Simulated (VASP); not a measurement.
# YTe (I4/mmm) in VASP: notebook, part 2 of 2

VASP 6.6.1.

### 3 Single point, r2SCAN (strain -0.0450 x Voigt [0, 1, 0, 0, 0, 0])

POSCAR

```
YTe
1.0
    0.0000000000      2.9103625000      3.0475000000
    3.0475000000      0.0000000000      3.0475000000
    3.0475000000      2.9103625000      0.0000000000
Y Te
1 1
Direct
    0.0000000000      0.0000000000      0.0000000000
    0.5000000000      0.5000000000      0.5000000000
```

INCAR.step1

```
SYSTEM = YTe
PREC     = Accurate       ! precision mode
ENCUT    = 520            ! plane-wave cutoff, eV
ISMEAR   = 0              ! smearing method
SIGMA    = 0.15           ! smearing width, eV
LREAL    = .False.        ! projectors in reciprocal space
LASPH    = .True.         ! aspherical terms in the spheres
NELM     = 80             ! most SCF steps
NBANDS   = 16             ! bands
GGA      = PE             ! functional
ALGO     = Normal         ! electronic algorithm
EDIFF    = 1E-4           ! SCF threshold, eV
LWAVE    = .True.         ! write WAVECAR
LCHARG   = .False.        ! write CHGCAR
```

INCAR.step2

```
SYSTEM = YTe
PREC     = Accurate       ! precision mode
ENCUT    = 520            ! plane-wave cutoff, eV
EDIFF    = 1E-6           ! SCF threshold, eV
ISMEAR   = 0              ! smearing method
SIGMA    = 0.15           ! smearing width, eV
LREAL    = .False.        ! projectors in reciprocal space
LASPH    = .True.         ! aspherical terms in the spheres
NELM     = 80             ! most SCF steps
ALGO     = Normal         ! electronic algorithm
ISIF     = 2              ! what is computed and relaxed
LWAVE    = .False.        ! write WAVECAR
LCHARG   = .False.        ! write CHGCAR
METAGGA  = R2SCAN         ! meta-GGA
LMIXTAU  = .True.       
NBANDS   = 16             ! bands
ISTART   = 1
```

KPOINTS

```
regular mesh
0
Gamma
  14 14 14
  0 0 0
```

Potentials or basis: VASP PAW PBE potentials, release 64 (Y_sv, Te).

Started as:

```
cat potpaw_PBE.64/Y_sv/POTCAR potpaw_PBE.64/Te/POTCAR > POTCAR
cp INCAR.step1 INCAR
mpirun -np 1 vasp_std > vasp.out
cp INCAR.step2 INCAR
mpirun -np 1 vasp_std > vasp.out
```

OUTCAR:

```text
SYSTEM = YTe
   PREC = Accurate
   ENCUT = 520
   EDIFF = 1E-6
   ISMEAR = 0
   LREAL = .False.
   LASPH = .True.
   NELM = 80
   ISIF = 2
   METAGGA = R2SCAN
   ISTART = 1

 ion  position               nearest neighbor table
   1  0.000  0.000  0.000-   2 2.91   2 2.91   2 3.05   2 3.05   2 3.05   2 3.05
   2  0.500  0.500  0.500-   1 2.91   1 2.91   1 3.05   1 3.05   1 3.05   1 3.05

  LATTYP: Found a body centered tetragonal cell.
 ALAT       =     4.3098158313
 C/A-ratio  =     1.3505739521

  Lattice vectors:

 A1 = (   0.0000000000,  -2.9103625000,   3.0475000000)
 A2 = (   0.0000000000,  -2.9103625000,  -3.0475000000)
 A3 = (   3.0475000000,   2.9103625000,   0.0000000000)

Analysis of symmetry for initial positions (statically):
=====================================================================
 Subroutine PRICEL returns:
 Original cell was already a primitive cell.

 Routine SETGRP: Setting up the symmetry group for a
 body centered tetragonal supercell.

 Subroutine GETGRP returns: Found 16 space group operations
 (whereof 16 operations were pure point group operations)
 out of a pool of 16 trial point group operations.

The static configuration has the point symmetry D_4h.

[... 162 lines left out ...]
 val. band max:        7.6569004892   @ k =   0.2857  -0.4286   0.0714
 cond. band min:       7.6681970632   @ k =   0.5000   0.2143   0.0000
 fundamental gap:      0.0112965740
 Fermi energy:         7.6617089580

 k-point     1 :       0.0000    0.0000    0.0000
  band No.  band energies     occupation
      1     -37.7277      2.00000
      2     -17.1018      2.00000
      3     -17.0831      2.00000
      4     -17.0831      2.00000
      5      -6.5339      2.00000
      6       5.0481      2.00000
[... 433 lines left out ...]
      3     -17.1099      2.00000
      4     -17.0971      2.00000
      5      -5.9310      2.00000
      6       2.3030      2.00000
[... 8 lines left out ...]
     15      14.3133      0.00000
     16      14.9783      0.00000

 [... further k-points ...]

------------------------ aborting loop because EDIFF is reached ----------------------------------------

  FORCE on cell =-STRESS in cart. coord.  units (eV):
  Direction    XX          YY          ZZ          XY          YZ          ZX
  --------------------------------------------------------------------------------------
  -------------------------------------------------------------------------------------
  Total        1.1405564      4.6136479      1.1405564      0.0000000      0.0000000      0.0000000
  in kB       33.8035908    136.7384084     33.8035908      0.0000000      0.0000000      0.0000000
  external PRESSURE =      68.1151966 kB  Pullay stress =       0.0000000 kB

 VOLUME and BASIS-vectors are now :
 -----------------------------------------------------------------------------
  energy-cutoff  :      520.00
  volume of cell :       54.06
      direct lattice vectors                 reciprocal lattice vectors
     0.000000000  2.910362500  3.047500000    -0.164068909  0.171799905  0.164068909
     3.047500000  0.000000000  3.047500000     0.164068909 -0.171799905  0.164068909
     3.047500000  2.910362500  0.000000000     0.164068909  0.171799905 -0.164068909

 POSITION                                       TOTAL-FORCE (eV/Angst)
 -----------------------------------------------------------------------------------
      0.00000      0.00000      0.00000         0.000000      0.000000     -0.000000
      3.04750      2.91036      3.04750        -0.000000      0.000000      0.000000
 -----------------------------------------------------------------------------------
    total drift:                                0.000000     -0.000000     -0.000000

  FREE ENERGIE OF THE ION-ELECTRON SYSTEM (eV)
  ---------------------------------------------------
  free  energy   TOTEN  =       -48.6245425646 eV

  energy  without entropy=      -48.6124722641  energy(sigma->0) =      -48.61850741
```

Run time: 7.7 min. Hardware: 1 thread of Intel Xeon 6975P-C, shared host; peak memory 0.39 GiB.

What came out:

* Free energy: -48.6245 eV
* Pressure: 6.8 GPa

Stress tensor (GPa, compression positive):
```
 3.38  0.00  0.00
 0.00 13.67  0.00
 0.00  0.00  3.38
```

Levels at points of the mesh, in eV from the Fermi level:
```
           k point  band 7  band 8  band 9  band 10  band 11  band 12
(0.00, 0.00, 0.00)   -2.61   -2.48   -0.46    -0.46    -0.07     0.23
(0.50, 0.00, 0.00)   -4.73   -4.71    1.75     1.90     2.05     2.22
(0.50, 0.50, 0.00)   -3.73   -3.71   -2.13     1.25     2.04     2.72
(0.50, 0.00, 0.50)   -3.97   -3.97   -2.12     1.46     1.91     2.78
```

Caveat: the cell differs from its parent crystal (strain -0.0450 x Voigt [0, 1, 0, 0, 0, 0]); the PAW data sets were made with another functional, which shifts forces and pressure a little; spin-orbit coupling is left out, which moves the levels of the heavy elements.

### 4 Single point, r2SCAN (strain -0.0300 x Voigt [0, 1, 0, 0, 0, 0])

POSCAR

```
YTe
1.0
    0.0000000000      2.9560750000      3.0475000000
    3.0475000000      0.0000000000      3.0475000000
    3.0475000000      2.9560750000      0.0000000000
Y Te
1 1
Direct
    0.0000000000      0.0000000000      0.0000000000
    0.5000000000      0.5000000000      0.5000000000
```

INCAR.step1

```
SYSTEM = YTe
  PREC = Accurate
  ENCUT = 520
  ISMEAR = 0
  SIGMA = 0.15
  LREAL = .False.
  LASPH = .True.
  NELM = 60
  NBANDS = 16
  GGA = PE
  ALGO = Normal
  EDIFF = 1E-4
  LWAVE = .True.
  LCHARG = .False.
```

INCAR.step2

```
SYSTEM = YTe
  PREC = Accurate
  ENCUT = 520
  EDIFF = 1E-6
  ISMEAR = 0
  SIGMA = 0.15
  LREAL = .False.
  LASPH = .True.
  NELM = 60
  ALGO = Normal
  ISIF = 2
  LWAVE = .False.
  LCHARG = .True.
  METAGGA = R2SCAN
  LMIXTAU = .True.
  LELF = .True.
  LVHAR = .True.
  NBANDS = 16
  ISTART = 1
```

KPOINTS is that of step 3.

Potentials or basis: VASP PAW PBE potentials, release 64 (Y_sv, Te).

Started as:

```
cat potpaw_PBE.64/Y_sv/POTCAR potpaw_PBE.64/Te/POTCAR > POTCAR
cp INCAR.step1 INCAR
mpirun -np 1 vasp_std > vasp.out
cp INCAR.step2 INCAR
mpirun -np 1 vasp_std > vasp.out
```

OUTCAR:

```text
SYSTEM = YTe
   PREC = Accurate
   ENCUT = 520
   EDIFF = 1E-6
   ISMEAR = 0
   LREAL = .False.
   LASPH = .True.
   NELM = 60
   ISIF = 2
   METAGGA = R2SCAN
   ISTART = 1

 ion  position               nearest neighbor table
   1  0.000  0.000  0.000-   2 2.96   2 2.96   2 3.05   2 3.05   2 3.05   2 3.05
   2  0.500  0.500  0.500-   1 2.96   1 2.96   1 3.05   1 3.05   1 3.05   1 3.05

  LATTYP: Found a body centered tetragonal cell.
 ALAT       =     4.3098158313
 C/A-ratio  =     1.3717871555

  Lattice vectors:

 A1 = (   0.0000000000,  -2.9560750000,   3.0475000000)
 A2 = (   0.0000000000,  -2.9560750000,  -3.0475000000)
 A3 = (   3.0475000000,   2.9560750000,   0.0000000000)

Analysis of symmetry for initial positions (statically):
=====================================================================
 Subroutine PRICEL returns:
 Original cell was already a primitive cell.

 Routine SETGRP: Setting up the symmetry group for a
 body centered tetragonal supercell.

 Subroutine GETGRP returns: Found 16 space group operations
 (whereof 16 operations were pure point group operations)
 out of a pool of 16 trial point group operations.

The static configuration has the point symmetry D_4h.

Analysis of symmetry for dynamics (positions and initial velocities):
=====================================================================
 Subroutine PRICEL returns:
 Original cell was already a primitive cell.

 Routine SETGRP: Setting up the symmetry group for a
 body centered tetragonal supercell.

 Subroutine GETGRP returns: Found 16 space group operations
 (whereof 16 operations were pure point group operations)
 out of a pool of 16 trial point group operations.

The dynamic configuration has the point symmetry D_4h.

 Subroutine INISYM returns: Found 16 space group operations
 (whereof 16 operations are pure point group operations),
 and found     1 'primitive' translations

----------------------------------------------------------------------------------------

                                     Primitive cell

[... 111 lines left out ...]
  volume/ion in A,a.u.               =      27.45       185.27
  Fermi-wavevector in a.u.,A,eV,Ry     =   1.107508  2.092887 16.688550  1.226574
  Thomas-Fermi vector in A             =   2.244023
   LORBIT       =      0    0 simple, 1 ext, 2 COOP (PROOUT), +10 PAW based schemes
   METAGGA = R2SCAN    functional components
   LHFCALC =     F    Hartree Fock is set to
   AEXX    =    0.0000 exact exchange contribution
   IVDW    =     0    specifies the selected vdW correction
   LEPSILON=     F    determine dielectric tensor
   LRPA    =     F    only Hartree local field effects (RPA)
 non-spin polarized calculation
 Gauss-broadening in eV      SIGMA  =   0.15
  energy-cutoff  :      520.00
  volume of cell :       54.91
 maximum number of plane-waves:      1498
   NGX = 15   NGY = 17   NGZ = 15

 number of electron      17.0000000 magnetization

 Free energy of the ion-electron system (eV)
  ---------------------------------------------------
  ext. energy  EPLUGINS =         0.00000000
  ---------------------------------------------------
  free energy    TOTEN  =       -48.68518998 eV

  energy without entropy =      -48.67242858  energy(sigma->0) =      -48.67880928

 E-fermi :   7.5236     XC(G=0): -10.5337

 val. band max:        7.5206948786   @ k =   0.5000   0.2143   0.0000
 cond. band min:       7.5271500504   @ k =   0.2857  -0.2857   0.2143
 fundamental gap:      0.0064551718
 Fermi energy:         7.5236392303

 k-point     1 :       0.0000    0.0000    0.0000
  band No.  band energies     occupation
      1     -37.9205      2.00000
      2     -17.2793      2.00000
      3     -17.2712      2.00000
      4     -17.2712      2.00000
      5      -6.6087      2.00000
      6       4.9038      2.00000
[... 433 lines left out ...]
      3     -17.2910      2.00000
      4     -17.2841      2.00000
      5      -6.0171      2.00000
      6       2.1853      2.00000
[... 8 lines left out ...]
     15      14.1363      0.00000
     16      14.8050      0.00000

 [... further k-points ...]

------------------------ aborting loop because EDIFF is reached ----------------------------------------

  FORCE on cell =-STRESS in cart. coord.  units (eV):
  Direction    XX          YY          ZZ          XY          YZ          ZX
  --------------------------------------------------------------------------------------
  -------------------------------------------------------------------------------------
  Total        1.0525116      3.1878762      1.0525116      0.0000000     -0.0000000      0.0000000
  in kB       30.7117536     93.0206035     30.7117536      0.0000000     -0.0000000      0.0000000
  external PRESSURE =      51.4813702 kB  Pullay stress =       0.0000000 kB

 VOLUME and BASIS-vectors are now :
 -----------------------------------------------------------------------------
  energy-cutoff  :      520.00
  volume of cell :       54.91
      direct lattice vectors                 reciprocal lattice vectors
     0.000000000  2.956075000  3.047500000    -0.164068909  0.169143205  0.164068909
     3.047500000  0.000000000  3.047500000     0.164068909 -0.169143205  0.164068909
     3.047500000  2.956075000  0.000000000     0.164068909  0.169143205 -0.164068909

 POSITION                                       TOTAL-FORCE (eV/Angst)
 -----------------------------------------------------------------------------------
      0.00000      0.00000      0.00000         0.000000      0.000000     -0.000000
      3.04750      2.95607      3.04750         0.000000     -0.000000      0.000000
 -----------------------------------------------------------------------------------
    total drift:                                0.000000     -0.000000     -0.000000

  FREE ENERGIE OF THE ION-ELECTRON SYSTEM (eV)
  ---------------------------------------------------
  free  energy   TOTEN  =       -48.6851899828 eV

  energy  without entropy=      -48.6724285772  energy(sigma->0) =      -48.67880928
```

OUTCAR.step1:

```text
SYSTEM = YTe
   PREC = Accurate
   ENCUT = 520
   ISMEAR = 0
   LREAL = .False.
   LASPH = .True.
[... 678 lines left out ...]
      0.00000      0.00000      0.00000         0.000000      0.000000      0.000000
      3.04750      2.95607      3.04750         0.000000     -0.000000      0.000000
 -----------------------------------------------------------------------------------
    total drift:                                0.000000     -0.000000     -0.000000

  FREE ENERGIE OF THE ION-ELECTRON SYSTEM (eV)
  ---------------------------------------------------
  free  energy   TOTEN  =       -12.1414270785 eV

  energy  without entropy=      -12.1280478766  energy(sigma->0) =      -12.13473748
```

Wall time 6.9 min (1 thread of Intel Xeon 6975P-C, shared host); peak memory 0.39 GiB.

What came out:

```
Free energy : -48.6852 eV
Pressure    : 5.1 GPa
```

Levels at points of the mesh, in eV from the Fermi level:
| k point | band 7 | band 8 | band 9 | band 10 | band 11 | band 12 |
| --- | --- | --- | --- | --- | --- | --- |
| (0.00, 0.00, 0.00) | -2.62 | -2.54 | -0.40 | -0.40 | -0.15 | 0.26 |
| (0.50, 0.00, 0.00) | -4.68 | -4.67 | 1.73 | 1.89 | 1.98 | 2.16 |
| (0.50, 0.50, 0.00) | -3.77 | -3.74 | -2.08 | 1.27 | 1.92 | 2.70 |
| (0.50, 0.00, 0.50) | -3.92 | -3.92 | -2.07 | 1.39 | 1.84 | 2.75 |

Caveat: the cell differs from its parent crystal (strain -0.0300 x Voigt [0, 1, 0, 0, 0, 0]); the PAW data sets were made with another functional, which shifts forces and pressure a little; spin-orbit coupling is left out, which moves the levels of the heavy elements.

### 5 Overview

| cell | gap on the mesh (eV) | pressure (GPa) |
| --- | --- | --- |
| a = 4.183, b = 4.310 Å, angles 59.0, 62.0, 59.0°, 2 atoms | none | 8.7 |
| a = 4.214, b = 4.310 Å, angles 59.2, 61.5, 59.2°, 2 atoms | none | 6.8 |
| a = 4.246, b = 4.310 Å, angles 59.5, 61.0, 59.5°, 2 atoms | none | 5.1 |

Alike in all rows: task single point; level r2SCAN; potentials or basis VASP PAW PBE potentials, release 64 (Y_sv, Te); no spin polarisation; k mesh 14 × 14 × 14; cutoff (eV) 520; smearing gaussian 0.15 eV.

Caveats: the PAW data sets were made with another functional, which shifts forces and pressure a little; spin-orbit coupling is left out, which moves the levels of the heavy elements.

Absolute energies hang on the potentials; compare differences alone.
